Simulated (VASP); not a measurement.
# LiPd3 (Pm-3m) in VASP: relaxation of cell and atoms with r2SCAN

Aim: the relaxation of cell and atoms of LiPd3 with r2SCAN.

All numbers are computed with VASP 6.6.1; they aren't measurements. Logs are shortened: lines on timing, memory, paths and dates and some standing lists are left out, and cuts for length are marked.

### Step 1. The cell of the first run

It takes space group Pm-3m (No. 221, cubic). Conventional cell: a = 3.850 Å, b = 3.850 Å, c = 3.850 Å, α = 90.00°, β = 90.00°, γ = 90.00°. Li (site symmetry m-3m) has 12 Pd at 2.72 Å within 3.6 Å. Within 3.6 Å of Pd (site symmetry 4/mmm) lie 4 Li at 2.72 Å and 8 Pd at 2.72 Å.

### Step 2. Relaxation of cell and atoms, r2SCAN, target pressure 40 GPa, at which the enthalpy is minimised

Contents of POSCAR:

```
LiPd3
1.0
    3.8499970000      0.0000000000      0.0000000000
    0.0000000000      3.8499970000      0.0000000000
    0.0000000000      0.0000000000      3.8499970000
Li Pd
1 3
Direct
    0.0000000000      0.0000000000      0.0000000000
    0.0000000000      0.5000000000      0.5000000000
    0.5000000000      0.0000000000      0.5000000000
    0.5000000000      0.5000000000      0.0000000000
```

Contents of INCAR.step1:

```
ALGO = Normal
EDIFF = 1E-4
ENCUT = 600
GGA = PE
ISMEAR = -1
LASPH = T
LCHARG = F
LREAL = F
LWAVE = T
NELM = 80
PREC = Accurate
SIGMA = 0.1
```

Contents of INCAR.step2:

```
ALGO = Normal
EDIFF = 1E-7
EDIFFG = -0.01
ENCUT = 600
IBRION = 2
ISIF = 3
ISMEAR = -1
ISTART = 1
LASPH = T
LCHARG = F
LMIXTAU = T
LREAL = F
LWAVE = F
METAGGA = R2SCAN
NELM = 80
NSW = 80
PREC = Accurate
PSTRESS = 400.0
SIGMA = 0.1
```

Contents of KPOINTS:

```
k-points
0
Gamma
  6 6 6
```

Potentials or basis: VASP PAW PBE potentials, release 64 (Li_sv, Pd).

Launch:

```
> cat potpaw_PBE.64/Li_sv/POTCAR potpaw_PBE.64/Pd/POTCAR > POTCAR
> cp INCAR.step1 INCAR
> mpirun -np 1 vasp_std > vasp.out
> cp INCAR.step2 INCAR
> mpirun -np 1 vasp_std > vasp.out
```

OUTCAR:

```text
EDIFF = 1E-7
   EDIFFG = -0.01
   ENCUT = 600
   IBRION = 2
   ISIF = 3
   ISMEAR = -1
   ISTART = 1
   LASPH = T
   LREAL = F
   METAGGA = R2SCAN
   NELM = 80
   NSW = 80
   PREC = Accurate
   PSTRESS = 400.0

 ion  position               nearest neighbor table
   1  0.000  0.000  0.000-   2 2.72   3 2.72   4 2.72   2 2.72   3 2.72   2 2.72   4 2.72   2 2.72
                             3 2.72   4 2.72   3 2.72   4 2.72
   2  0.000  0.500  0.500-   1 2.72   3 2.72   4 2.72   1 2.72   4 2.72   1 2.72   3 2.72   1 2.72
                             3 2.72   4 2.72   4 2.72   3 2.72
   3  0.500  0.000  0.500-   1 2.72   2 2.72   4 2.72   1 2.72   4 2.72   2 2.72   4 2.72   4 2.72
                             1 2.72   2 2.72   1 2.72   2 2.72
   4  0.500  0.500  0.000-   1 2.72   2 2.72   3 2.72   2 2.72   3 2.72   1 2.72   3 2.72   3 2.72
                             1 2.72   2 2.72   2 2.72   1 2.72

  LATTYP: Found a simple cubic cell.
 ALAT       =     3.8499970000

  Lattice vectors:

 A1 = (   3.8499970000,   0.0000000000,   0.0000000000)
 A2 = (   0.0000000000,   3.8499970000,   0.0000000000)
 A3 = (   0.0000000000,   0.0000000000,   3.8499970000)

Analysis of symmetry for initial positions (statically):
=====================================================================
 Subroutine PRICEL returns:
 Original cell was already a primitive cell.

 Routine SETGRP: Setting up the symmetry group for a
 simple cubic supercell.

 Subroutine GETGRP returns: Found 48 space group operations
 (whereof 48 operations were pure point group operations)
 out of a pool of 48 trial point group operations.

The static configuration has the point symmetry O_h .

Analysis of symmetry for dynamics (positions and initial velocities):
=====================================================================
 Subroutine PRICEL returns:
 Original cell was already a primitive cell.

 Routine SETGRP: Setting up the symmetry group for a
 simple cubic supercell.

 Subroutine GETGRP returns: Found 48 space group operations
 (whereof 48 operations were pure point group operations)
 out of a pool of 48 trial point group operations.

The dynamic configuration has the point symmetry O_h .

 Subroutine INISYM returns: Found 48 space group operations
 (whereof 48 operations are pure point group operations),
 and found     1 'primitive' translations

----------------------------------------------------------------------------------------

                                     Primitive cell

  volume of cell :      57.0665

  direct lattice vectors                    reciprocal lattice vectors
     3.849997000  0.000000000  0.000000000     0.259740462  0.000000000  0.000000000
     0.000000000  3.849997000  0.000000000     0.000000000  0.259740462  0.000000000
     0.000000000  0.000000000  3.849997000     0.000000000  0.000000000  0.259740462

  length of vectors
     3.849997000  3.849997000  3.849997000     0.259740462  0.259740462  0.259740462

  position of ions in fractional coordinates (direct lattice)
     0.000000000  0.000000000  0.000000000
     0.000000000  0.500000000  0.500000000
     0.500000000  0.000000000  0.500000000
     0.500000000  0.500000000  0.000000000

  ion indices of the primitive-cell ions
   primitive index   ion index
                 1           1
                 2           2
                 3           3
                 4           4

----------------------------------------------------------------------------------------

 KPOINTS: k-points

Automatic generation of k-mesh.
 Grid dimensions read from file:
 generate k-points for:    6    6    6

 Generating k-lattice:

  Cartesian coordinates                     Fractional coordinates (reciprocal lattice)
     0.043290077  0.000000000  0.000000000     0.166666667  0.000000000  0.000000000
     0.000000000  0.043290077  0.000000000     0.000000000  0.166666667  0.000000000
     0.000000000  0.000000000  0.043290077     0.000000000  0.000000000  0.166666667

  Length of vectors
     0.043290077  0.043290077  0.043290077

  Shift w.r.t. Gamma in fractional coordinates (k-lattice)
     0.000000000  0.000000000  0.000000000

 Subroutine IBZKPT returns following result:
 ===========================================

 Found     20 irreducible k-points:

 Following reciprocal coordinates:
            Coordinates               Weight
  0.000000  0.000000  0.000000      1.000000
  0.166667  0.000000  0.000000      6.000000
  0.333333  0.000000  0.000000      6.000000
  0.500000  0.000000  0.000000      3.000000
  0.166667  0.166667  0.000000     12.000000
  0.333333  0.166667  0.000000     24.000000
[... 12 lines left out ...]
  0.500000  0.500000  0.333333      6.000000
  0.500000  0.500000  0.500000      1.000000
   k-points           NKPTS =     20   k-points in BZ     NKDIM =     20   number of bands    NBANDS=     20
   number of dos      NEDOS =    301   number of ions     NIONS =      4
   total plane-waves  NPLWV =  32768
   dimension x,y,z NGX =    32 NGY =   32 NGZ =   32
   dimension x,y,z NGXF=    64 NGYF=   64 NGZF=   64
   ions per type =               1   3
   NGX,Y,Z   is equivalent  to a cutoff of  13.82, 13.82, 13.82 a.u.
   NGXF,Y,Z  is equivalent  to a cutoff of  27.64, 27.64, 27.64 a.u.
 SYSTEM =  unknown system
   PREC   = accura    normal or accurate (medium, high low for compatibility)
   ISTART =      1    job   : 0-new  1-cont  2-samecut
   ICHARG =      0    charge: 1-file 2-atom 10-const
   ISPIN  =      1    spin polarized calculation?
   LNONCOLLINEAR =      F non collinear calculations
   LSORBIT =      F    spin-orbit coupling
   LASPH  =      T    aspherical Exc in radial PAW
   ENCUT  =  600.0 eV  44.10 Ry    6.64 a.u.   7.69  7.69  7.69*2*pi/ulx,y,z
   NELM   =     80;   NELMIN=  2; NELMDL=  0     # of ELM steps
   EDIFF  = 0.1E-06   stopping-criterion for ELM
   LREAL  =      F    real-space projection
   EDIFFG = -.1E-01   stopping-criterion for IOM
   NSW    =     80    number of steps for IOM
   IBRION =      2    ionic relax: 0-MD 1-quasi-New 2-CG
   NFREE  =      1    steps in history (QN), initial steepest desc. (CG)
   ISIF   =      3    stress and relaxation
   ISYM   =      2    0-nonsym 1-usesym 2-fastsym
   POTIM  = 0.5000    time-step for ionic-motion
   TEBEG  =    0.0;   TEEND  =   0.0 temperature during run
   PSTRESS=  400.0 pullay stress
   NELECT =      33.0000    total number of electrons
   NUPDOWN=      -1.0000    fix difference up-down
   EMIN   =  10.00;   EMAX   =-10.00  energy-range for DOS
   EFERMI =   0.00;   METHOD = LEGACY
   ISMEAR =    -1;   SIGMA  =   0.10  broadening in eV -4-tet -1-fermi 0-gaus
   EFERMI_NEDOS =   21; number of points for ismear=-14 and -15
   IALGO  =     38    algorithm
   IMIX   =      4    mixing-type and parameters
     AMIX     =   0.40;   BMIX     =  1.00
     AMIX_MAG =   1.60;   BMIX_MAG =  1.00
  volume/ion in A,a.u.               =      14.27        96.28
  Fermi-wavevector in a.u.,A,eV,Ry     =   1.363910  2.577416 25.310249  1.860251
  Thomas-Fermi vector in A             =   2.490272
   LORBIT       =      0    0 simple, 1 ext, 2 COOP (PROOUT), +10 PAW based schemes
   METAGGA = R2SCAN    functional components
   LHFCALC =     F    Hartree Fock is set to
   AEXX    =    0.0000 exact exchange contribution
   IVDW    =     0    specifies the selected vdW correction
   LEPSILON=     F    determine dielectric tensor
   LRPA    =     F    only Hartree local field effects (RPA)
 conjugate gradient relaxation of ions
 non-spin polarized calculation
  energy-cutoff  :      600.00
  volume of cell :       57.07
 maximum number of plane-waves:      1935
 NGX is ok and might be reduce to    32
   NGX = 15   NGY = 15   NGZ = 15

--------------------------------------- Ionic step        1  -------------------------------------------

 number of electron      32.9999983 magnetization

 Free energy of the ion-electron system (eV)
  ---------------------------------------------------
  ext. energy  EPLUGINS =         0.00000000
  ---------------------------------------------------
  free energy    TOTEN  =       -72.36014887 eV

  energy without entropy =      -72.24015876  energy(sigma->0) =      -72.30015382

 E-fermi :   7.7489     XC(G=0): -12.9012

 val. band max:        7.7207945251   @ k =   0.3333   0.0000   0.0000
 cond. band min:       7.7705196792   @ k =   0.5000   0.3333   0.3333
 fundamental gap:      0.0497251541
 Fermi energy:         7.7488589644

 k-point     1 :       0.0000    0.0000    0.0000
  band No.  band energies     occupation
      1     -38.8559      2.00000
      2       1.1025      2.00000
      3       2.3680      2.00000
      4       3.1259      2.00000
      5       3.1259      2.00000
      6       3.1259      2.00000
[... 12 lines left out ...]
     19      11.1827      0.00000
     20      11.1827      0.00000
[... 586 lines left out ...]
  FREE ENERGIE OF THE ION-ELECTRON SYSTEM (eV)
  ---------------------------------------------------
  free  energy   TOTEN  =       -71.4769337840 eV

  energy  without entropy=      -71.3773938245  energy(sigma->0) =      -71.42716380

  enthalpy is  TOTEN    =       -59.4835677866 eV   P V=       11.9933659974

--------------------------------------- Ionic step        5  -------------------------------------------

 number of electron      32.9999988 magnetization

 Free energy of the ion-electron system (eV)
  ---------------------------------------------------
  ext. energy  EPLUGINS =         0.00000000
  ---------------------------------------------------
  free energy    TOTEN  =       -71.37708816 eV

  energy without entropy =      -71.27850231  energy(sigma->0) =      -71.32779523

 E-fermi :  10.5864     XC(G=0): -14.1379

 val. band max:       10.5538618256   @ k =   0.5000   0.1667   0.1667
 cond. band min:      10.6559716767   @ k =   0.5000   0.3333   0.3333
 fundamental gap:      0.1021098511
 Fermi energy:        10.5863567466

 k-point     1 :       0.0000    0.0000    0.0000
  band No.  band energies     occupation
      1     -36.3224      2.00000
      2       2.4490      2.00000
      3       3.6486      2.00000
      4       4.4831      2.00000
      5       4.4831      2.00000
      6       4.4831      2.00000
[... 12 lines left out ...]
     19      13.9576      0.00000
     20      13.9576      0.00000
[... 457 lines left out ...]
 POSITION                                       TOTAL-FORCE (eV/Angst)
 -----------------------------------------------------------------------------------
      0.00000      0.00000      0.00000         0.000000      0.000000      0.000000
      0.00000      1.81237      1.81237        -0.000000      0.000000      0.000000
      1.81237      0.00000      1.81237         0.000000     -0.000000      0.000000
      1.81237      1.81237      0.00000         0.000000      0.000000      0.000000
 -----------------------------------------------------------------------------------
    total drift:                                0.000000     -0.000000     -0.000000

  FREE ENERGIE OF THE ION-ELECTRON SYSTEM (eV)
  ---------------------------------------------------
  free  energy   TOTEN  =       -71.3770881592 eV

  energy  without entropy=      -71.2785023105  energy(sigma->0) =      -71.32779523

  enthalpy is  TOTEN    =       -59.4870768753 eV   P V=       11.8900112839

 reached required accuracy - stopping structural energy minimisation
```

Run time: 15 min. Hardware: 1 thread of AMD EPYC 7R43 (Zen 3), shared host; peak memory 0.17 GiB.

What came out:

- Free energy: -71.3771 eV
- Relaxed volume: 11.91 Å³/atom
- Relaxed cell: a = 3.625 Å, b = 3.625 Å, c = 3.625 Å, α = 90.00°, β = 90.00°, γ = 90.00°
- Space group after relaxing (to 0.1 Å): Pm-3m (No. 221)
- Energy change on relaxing (the run minimises the enthalpy): +245.8 meV/atom
- Ionic steps: 5
- Pressure after relaxing: 40.0 GPa
- Band gap on the k mesh: zero (an odd number of electrons rules out a gap without spin polarisation)

The path:
```
step  energy change (eV)  largest force (eV/Å)  pressure (GPa)  volume (Å³)
   1              0.0000                0.0000            0.05        57.07
   2             14.3792                0.0000          328.35        32.44
   3              0.7501                0.0000           33.47        48.64
   4              0.8832                0.0000           37.27        48.04
   5              0.9831                0.0000           40.03        47.62
```

Final structure:
```xyz
4
Lattice="3.6247 0.0000 0.0000 0.0000 3.6247 0.0000 0.0000 0.0000 3.6247" Properties=species:S:1:pos:R:3 pbc="T T T"
Li    0.0000    0.0000    0.0000
Pd    0.0000    1.8124    1.8124
Pd    1.8124    0.0000    1.8124
Pd    1.8124    1.8124    0.0000
```

Levels at points of the mesh, in eV from the Fermi level:
| k point | band 12 | band 13 | band 14 | band 15 | band 16 | band 17 | band 18 | band 19 | band 20 |
| --- | --- | --- | --- | --- | --- | --- | --- | --- | --- |
| (0.00, 0.00, 0.00) | -0.93 | -0.93 | 0.18 | 0.65 | 0.65 | 0.65 | 3.37 | 3.37 | 3.37 |
| (0.50, 0.00, 0.00) | -2.34 | -2.03 | -1.98 | -1.98 | -1.65 | -0.79 | 0.66 | 9.40 | 9.40 |
| (0.50, 0.50, 0.00) | -2.58 | -2.58 | -2.50 | -1.68 | -1.40 | -0.24 | 2.07 | 3.09 | 3.09 |
| (0.50, 0.50, 0.50) | -1.53 | -1.53 | 0.20 | 0.20 | 0.20 | 0.58 | 0.58 | 0.58 | 1.05 |

Caveat: the cutoff is under 1.25 times the usual one of these potentials, so pressure, stress and relaxed cells hold a basis-set (Pulay) error; the cell is relaxed towards a set pressure, so the run minimises the enthalpy, not the energy; the volume moved by over 15 % at a fixed basis, so the end points are rough; the PAW data sets were made with another functional, which shifts forces and pressure a little.

The gap in the log of VASP goes by the Fermi energy; the results here count the filled bands.